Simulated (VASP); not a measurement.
# Mg3Sc (Pm-3m) in VASP: notebook, part 2 of 2

VASP 6.6.1.

## 3. Relaxation of cell and atoms, r2SCAN

This run uses another cell than the first one, of 22.98 Å³/atom.

Input file POSCAR:

```
Mg3Sc
1.0
    4.5131400000      0.0000000000      0.0000000000
    0.0000000000      4.5131400000      0.0000000000
    0.0000000000      0.0000000000      4.5131400000
Mg Sc
3 1
Direct
    0.5000000000      0.5000000000      0.0000000000
    0.5000000000      0.0000000000      0.5000000000
    0.0000000000      0.5000000000      0.5000000000
    0.0000000000      0.0000000000      0.0000000000
```

Input file INCAR.step1:

```
PREC = Accurate
ENCUT = 600
ISMEAR = 1
SIGMA = 0.05
LREAL = False
LASPH = True
NELM = 60
GGA = PE
ALGO = Normal
EDIFF = 1E-4
LWAVE = True
LCHARG = False
```

Input file INCAR.step2:

```
PREC = Accurate
ENCUT = 600
EDIFF = 1E-6
ISMEAR = 1
SIGMA = 0.05
LREAL = False
LASPH = True
NELM = 60
ALGO = Normal
ISIF = 3
LWAVE = False
LCHARG = False
METAGGA = R2SCAN
LMIXTAU = True
IBRION = 2
NSW = 50
EDIFFG = -0.01
ISTART = 1
```

Input file KPOINTS:

```
Automatic mesh
0
Gamma
  5 5 5
```

Potentials or basis: VASP PAW PBE potentials, release 64 (Mg, Sc_sv).

Launch:

```
cat potpaw_PBE.64/Mg/POTCAR potpaw_PBE.64/Sc_sv/POTCAR > POTCAR
cp INCAR.step1 INCAR
mpirun -np 1 vasp_std > vasp.out
cp INCAR.step2 INCAR
mpirun -np 1 vasp_std > vasp.out
```

OUTCAR:

```text
PREC = Accurate
   ENCUT = 600
   EDIFF = 1E-6
   ISMEAR = 1
   LREAL = False
   LASPH = True
   NELM = 60
   ISIF = 3
   METAGGA = R2SCAN
   IBRION = 2
   NSW = 50
   EDIFFG = -0.01
   ISTART = 1

 ion  position               nearest neighbor table
   1  0.500  0.500  0.000-   2 3.19   3 3.19   4 3.19   2 3.19   3 3.19   2 3.19   4 3.19   2 3.19
                             3 3.19   4 3.19   3 3.19   4 3.19
   2  0.500  0.000  0.500-   1 3.19   3 3.19   4 3.19   1 3.19   4 3.19   1 3.19   3 3.19   1 3.19
                             3 3.19   4 3.19   4 3.19   3 3.19
   3  0.000  0.500  0.500-   1 3.19   2 3.19   4 3.19   1 3.19   4 3.19   2 3.19   4 3.19   4 3.19
                             1 3.19   2 3.19   1 3.19   2 3.19
   4  0.000  0.000  0.000-   1 3.19   2 3.19   3 3.19   2 3.19   3 3.19   1 3.19   3 3.19   3 3.19
                             1 3.19   2 3.19   2 3.19   1 3.19

  LATTYP: Found a simple cubic cell.
 ALAT       =     4.5131400000

  Lattice vectors:

 A1 = (   4.5131400000,   0.0000000000,   0.0000000000)
 A2 = (   0.0000000000,   4.5131400000,   0.0000000000)
 A3 = (   0.0000000000,   0.0000000000,   4.5131400000)

Analysis of symmetry for initial positions (statically):
[... 353 lines left out ...]
 k-point    10 :       0.4000    0.4000    0.4000
  band No.  band energies     occupation
      1     -49.0535      2.00000
      2     -26.7178      2.00000
      3     -26.7177      2.00000
      4     -26.7177      2.00000
      5      -0.3924      2.00000
      6       0.9136      2.00000
      7       0.9136      2.00000
      8       1.2658      2.00000
      9       2.1139      2.00000
     10       2.1139      2.00000
     11       2.7476      2.00000
     12       4.6543      0.00000

------------------------ aborting loop because EDIFF is reached ----------------------------------------

  FORCE on cell =-STRESS in cart. coord.  units (eV):
  Direction    XX          YY          ZZ          XY          YZ          ZX
  --------------------------------------------------------------------------------------
  -------------------------------------------------------------------------------------
  Total       -0.0285561     -0.0285561     -0.0285561      0.0000000      0.0000000      0.0000000
  in kB       -0.5031557     -0.5031557     -0.5031557      0.0000000      0.0000000      0.0000000
  external PRESSURE =      -0.5031557 kB  Pullay stress =       0.0000000 kB

 VOLUME and BASIS-vectors are now :
 -----------------------------------------------------------------------------
  energy-cutoff  :      600.00
  volume of cell :       90.93
      direct lattice vectors                 reciprocal lattice vectors
     4.496786552  0.000000000  0.000000000     0.222381024  0.000000000 -0.000000000
     0.000000000  4.496786552  0.000000000    -0.000000000  0.222381024  0.000000000
     0.000000000 -0.000000000  4.496786552     0.000000000 -0.000000000  0.222381024

 POSITION                                       TOTAL-FORCE (eV/Angst)
 -----------------------------------------------------------------------------------
      2.24839      2.24839      0.00000         0.000000     -0.000000      0.000000
      2.24839     -0.00000      2.24839         0.000000     -0.000000      0.000000
      0.00000      2.24839      2.24839         0.000000     -0.000000      0.000000
      0.00000      0.00000      0.00000        -0.000000      0.000000      0.000000
 -----------------------------------------------------------------------------------
    total drift:                               -0.000000     -0.000000     -0.000000

  FREE ENERGIE OF THE ION-ELECTRON SYSTEM (eV)
  ---------------------------------------------------
  free  energy   TOTEN  =       -23.9878477242 eV

  energy  without entropy=      -23.9870702123  energy(sigma->0) =      -23.98758855

 reached required accuracy - stopping structural energy minimisation
```

OUTCAR.step1:

```text
PREC = Accurate
   ENCUT = 600
   ISMEAR = 1
   LREAL = False
   LASPH = True
[... 364 lines left out ...]
      2.25657      2.25657      0.00000         0.000000      0.000000      0.000000
      2.25657      0.00000      2.25657         0.000000      0.000000      0.000000
      0.00000      2.25657      2.25657         0.000000      0.000000      0.000000
      0.00000      0.00000      0.00000         0.000000      0.000000      0.000000
 -----------------------------------------------------------------------------------
    total drift:                               -0.000000     -0.000000     -0.000000

  FREE ENERGIE OF THE ION-ELECTRON SYSTEM (eV)
  ---------------------------------------------------
  free  energy   TOTEN  =       -10.9427923245 eV

  energy  without entropy=      -10.9424940931  energy(sigma->0) =      -10.94269291
```

OSZICAR.step1:

```text
N       E                     dE             d eps       ncg     rms          rms(c)
DAV:   1     0.103975579145E+03    0.10398E+03   -0.70276E+03   240   0.128E+03
DAV:   2    -0.654082430751E+01   -0.11052E+03   -0.10813E+03   240   0.398E+02
DAV:   3    -0.118390055554E+02   -0.52982E+01   -0.51220E+01   376   0.744E+01
DAV:   4    -0.119974661754E+02   -0.15846E+00   -0.15751E+00   360   0.101E+01
DAV:   5    -0.120005827611E+02   -0.31166E-02   -0.31041E-02   344   0.135E+00    0.541E+00
DAV:   6    -0.110160566662E+02    0.98453E+00   -0.54234E+00   396   0.256E+01    0.145E+00
DAV:   7    -0.109731182005E+02    0.42938E-01   -0.24456E-01   380   0.489E+00    0.932E-01
DAV:   8    -0.109440665198E+02    0.29052E-01   -0.89178E-02   400   0.292E+00    0.301E-01
DAV:   9    -0.109431400353E+02    0.92648E-03   -0.15230E-02   400   0.156E+00    0.931E-02
DAV:  10    -0.109427971432E+02    0.34289E-03   -0.19323E-03   416   0.476E-01    0.120E-02
DAV:  11    -0.109427923245E+02    0.48187E-05   -0.43306E-05   208   0.857E-02
   1 F= -.10942792E+02 E0= -.10942693E+02  d E =-.298231E-03
```

Run time: 67 s. Hardware: 1 thread of AMD EPYC 9R45 (Zen 5), shared host; peak memory 0.19 GiB.

Results:

```yaml
Free_energy: -23.9878 eV
Relaxed_volume: 22.73 Å³/atom
Relaxed_cell: a = 4.497 Å, b = 4.497 Å, c = 4.497 Å, α = 90.00°, β = 90.00°, γ = 90.00°
Space_group_after_relaxing_to_0.1_Å: Pm-3m (No. 221)
Energy_gained_by_relaxing: 0.4 meV/atom
Ionic_steps: 2
Pressure_after_relaxing: -0.1 GPa
Band_gap_on_the_k_mesh: zero (an odd number of electrons rules out a gap without spin polarisation)
```

Step by step:
```
step  energy change (eV)  largest force (eV/Å)  pressure (GPa)  volume (Å³)
   1              0.0000                0.0000           -0.52        91.93
   2             -0.0018                0.0000           -0.05        90.93
```

Final structure:
```
Mg Sc
1.0
     4.49679    0.00000    0.00000
     0.00000    4.49679    0.00000
     0.00000    0.00000    4.49679
Mg Sc
3 1
Direct
  0.50000 0.50000 0.00000
  0.50000 0.00000 0.50000
  0.00000 0.50000 0.50000
  0.00000 0.00000 0.00000
```

Caveat: the PAW data sets were made with another functional, which shifts forces and pressure a little.

## 4. Relaxation of cell and atoms, r2SCAN, target pressure 2 GPa, at which the enthalpy is minimised

This run uses another cell than the first one, of 22.98 Å³/atom.

POSCAR is that of step 3.

Input file INCAR.step1:

```
  PREC = Accurate
  ENCUT = 600
  ISMEAR = 1
  SIGMA = 0.05
  LREAL = False
  LASPH = True
  NELM = 60
  GGA = PE
  ALGO = Normal
  EDIFF = 1E-4
  LWAVE = True
  LCHARG = False
```

Input file INCAR.step2:

```
  PREC = Accurate
  ENCUT = 600
  EDIFF = 1E-7
  ISMEAR = 1
  SIGMA = 0.05
  LREAL = False
  LASPH = True
  NELM = 60
  ALGO = Normal
  ISIF = 3
  LWAVE = False
  LCHARG = False
  METAGGA = R2SCAN
  LMIXTAU = True
  IBRION = 2
  NSW = 50
  EDIFFG = -0.01
  PSTRESS = 20.0
  ISTART = 1
```

Input file KPOINTS:

```
regular mesh
0
Gamma
  5 5 5
```

Launch:

```
cat potpaw_PBE.64/Mg/POTCAR potpaw_PBE.64/Sc_sv/POTCAR > POTCAR
cp INCAR.step1 INCAR
mpirun -np 1 vasp_std > vasp.out
cp INCAR.step2 INCAR
mpirun -np 1 vasp_std > vasp.out
```

Wall time 2.2 min (1 thread of AMD EPYC 9R45 (Zen 5), shared host); peak memory 0.2 GiB.

Results (log left out):

```yaml
Free_energy: -23.9665 eV
Relaxed_volume: 21.83 Å³/atom
Relaxed_cell: a = 4.436 Å, b = 4.436 Å, c = 4.436 Å, α = 90.00°, β = 90.00°, γ = 90.00°
Space_group_after_relaxing_to_0.1_Å: Pm-3m (No. 221)
Energy_change_on_relaxing_the_run_minimises_the_enthalpy: +4.9 meV/atom
Ionic_steps: 3
Pressure_after_relaxing: 2.0 GPa
Band_gap_on_the_k_mesh: zero (an odd number of electrons rules out a gap without spin polarisation)
```

The path:
```csv
step,energy change (eV),largest force (eV/Å),pressure (GPa),volume (Å³)
1,0.0000,0.0000,-0.52,91.93
2,0.0211,0.0000,2.08,87.20
3,0.0196,0.0000,2.00,87.32
```

Final structure:
```
Mg Sc
1.0
     4.43646    0.00000    0.00000
     0.00000    4.43646    0.00000
     0.00000    0.00000    4.43646
Mg Sc
3 1
Direct
  0.50000 0.50000 0.00000
  0.50000 0.00000 0.50000
  0.00000 0.50000 0.50000
  0.00000 0.00000 0.00000
```

Levels at points of the mesh, in eV from the Fermi level:
```tsv
k point	band 6	band 7	band 8	band 9	band 10	band 11
(0.00, 0.00, 0.00)	-0.83	-0.83	0.32	0.32	0.32	1.46
```

Caveat: the cell is relaxed towards a set pressure, so the run minimises the enthalpy, not the energy; the PAW data sets were made with another functional, which shifts forces and pressure a little.

## 5. Relaxation of cell and atoms, r2SCAN, target pressure 4 GPa, at which the enthalpy is minimised

This run uses another cell than the first one, of 22.98 Å³/atom.

POSCAR is that of step 4.

Input file INCAR.step1:

```
SYSTEM = Mg3Sc
  PREC = Accurate
  ENCUT = 600
  ISMEAR = 1
  SIGMA = 0.05
  LREAL = .FALSE.
  LASPH = .TRUE.
  NELM = 80
  GGA = PE
  ALGO = Normal
  EDIFF = 1E-4
  LWAVE = .TRUE.
  LCHARG = .FALSE.
```

Input file INCAR.step2:

```
SYSTEM = Mg3Sc
  PREC = Accurate
  ENCUT = 600
  EDIFF = 1E-6
  ISMEAR = 1
  SIGMA = 0.05
  LREAL = .FALSE.
  LASPH = .TRUE.
  NELM = 80
  ALGO = Normal
  ISIF = 3
  LWAVE = .FALSE.
  LCHARG = .FALSE.
  METAGGA = R2SCAN
  LMIXTAU = .TRUE.
  IBRION = 2
  NSW = 50
  EDIFFG = -0.01
  PSTRESS = 40.0
  ISTART = 1
```

Input file KPOINTS:

```
Automatic mesh
0
G
  5 5 5
  0 0 0
```

Launch:

```
cat potpaw_PBE.64/Mg/POTCAR potpaw_PBE.64/Sc_sv/POTCAR > POTCAR
cp INCAR.step1 INCAR
mpirun -np 1 vasp_std > vasp.out
cp INCAR.step2 INCAR
mpirun -np 1 vasp_std > vasp.out
```

Wall time 1.7 min (1 thread of AMD EPYC 9R45 (Zen 5), shared host); peak memory 0.2 GiB.

It converged, with:

```
Free energy                                                : -23.9104 eV
Relaxed volume                                             : 21.07 Å³/atom
Relaxed cell                                               : a = 4.385 Å, b = 4.385 Å, c = 4.385 Å, α = 90.00°, β = 90.00°, γ = 90.00°
Space group after relaxing (to 0.1 Å)                      : Pm-3m (No. 221)
Energy change on relaxing (the run minimises the enthalpy) : +18.9 meV/atom
Ionic steps                                                : 3
Pressure after relaxing                                    : 4.0 GPa
Band gap on the k mesh                                     : zero (an odd number of electrons rules out a gap without spin polarisation)
```

Step by step:
```
step  energy change (eV)  largest force (eV/Å)  pressure (GPa)  volume (Å³)
   1              0.0000                0.0000           -0.52        91.93
   2              0.0955                0.0000            4.55        83.56
   3              0.0757                0.0000            4.04        84.30
```

Final structure:
```
Mg Sc
1.0
     4.38471    0.00000    0.00000
     0.00000    4.38471    0.00000
     0.00000    0.00000    4.38471
Mg Sc
3 1
Direct
  0.50000 0.50000 0.00000
  0.50000 0.00000 0.50000
  0.00000 0.50000 0.50000
  0.00000 0.00000 0.00000
```

Levels at points of the mesh, in eV from the Fermi level:
```
           k point  band 5  band 6  band 7  band 8  band 9  band 10  band 11  band 12
(0.00, 0.00, 0.00)   -7.24   -0.86   -0.86    0.36    0.36     0.36     1.51     1.51
```

Caveat: the cell is relaxed towards a set pressure, so the run minimises the enthalpy, not the energy; the PAW data sets were made with another functional, which shifts forces and pressure a little.

## 6. Overview

```csv
task,cell,cutoff (eV),gap on the mesh (eV),pressure (GPa)
single point,"a = 4.499 Å, 4 atoms",520,none,-0.1
relaxation of cell and atoms,"relaxed from a = 4.513 Å, 4 atoms",600,none,-0.1
relaxation of cell and atoms,"relaxed to 2 GPa from a = 4.513 Å, 4 atoms",600,none,2.0
relaxation of cell and atoms,"relaxed to 4 GPa from a = 4.513 Å, 4 atoms",600,none,4.0
```

Alike in all rows: level r2SCAN; potentials or basis VASP PAW PBE potentials, release 64 (Mg, Sc_sv); no spin polarisation; k mesh 5 × 5 × 5; smearing methfessel-paxton 0.05 eV.

Caveats: the PAW data sets were made with another functional, which shifts forces and pressure a little; the cell is relaxed towards a set pressure, so the run minimises the enthalpy, not the energy (at least some runs).

Total energies depend on the potentials used, so only differences within one code and one set of settings carry meaning.
